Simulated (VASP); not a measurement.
A run of VASP 6.6.1 is set up as follows.

The input INCAR:

```
PREC = Accurate
ENCUT = 520
EDIFF = 1E-6
ISMEAR = 0
SIGMA = 0.05
LREAL = False
LASPH = True
NELM = 120
ALGO = Normal
ISIF = 2
LWAVE = False
LCHARG = False
ISPIN = 2
MAGMOM = 0 4 0 0 0
LORBIT = 11
LMAXMIX = 4
LDAU = True
LDAUTYPE = 2
LDAUL = -1 2 -1
LDAUU = 0 3 0
LDAUJ = 0 0 0
LDAUPRINT = 1
GGA = PS
NBANDS = 34
```

The input KPOINTS:

```
Automatic mesh
0
Gamma
  5 5 5
```

The input POSCAR:

```
KMnF3
1.0
    4.1868998500      0.0000000000      0.0000000000
    0.0000000000      4.1868998500      0.0000000000
    0.0000000000      0.0000000000      4.1868998500
K Mn F
1 1 3
Direct
    0.5000000000      0.5000000000      0.5000000000
    0.0000000000      0.0000000000      0.0000000000
    0.5000000000      0.0000000000      0.0000000000
    0.0000000000      0.5000000000      0.0000000000
    0.0000000000      0.0000000000      0.5000000000
```

Potentials or basis: VASP PAW PBE potentials, release 64 (K_sv, Mn_pv, F).

Command:

```console
$ cat potpaw_PBE.64/K_sv/POTCAR potpaw_PBE.64/Mn_pv/POTCAR potpaw_PBE.64/F/POTCAR > POTCAR
$ mpirun -np 1 vasp_std > vasp.out
```

(1) Predict the net moment.

(2) Estimate the pressure.

(3) Estimate the band gap on the k mesh.

(4) What does it give for the site moments?

Results:

(1) 5.00 μB per cell.

(2) 0.3 GPa.

(3) 2.31 eV, indirect (least direct gap 4.39 eV).

(4) K +0.00; Mn +4.65; F +0.05 μB.

Caveat: the PAW data sets were made with another functional, which shifts forces and pressure a little; an odd mesh through Γ misses points on the zone boundary, where band edges often lie; a cell with one magnetic atom can't hold antiferromagnetic order, which such compounds often take.

Timing: the PBEsol+U single point behind this (5 atoms in its input) took 25 s (wall time) on one MPI rank of AMD EPYC 9R45 (Zen 5). The host was shared with other jobs.
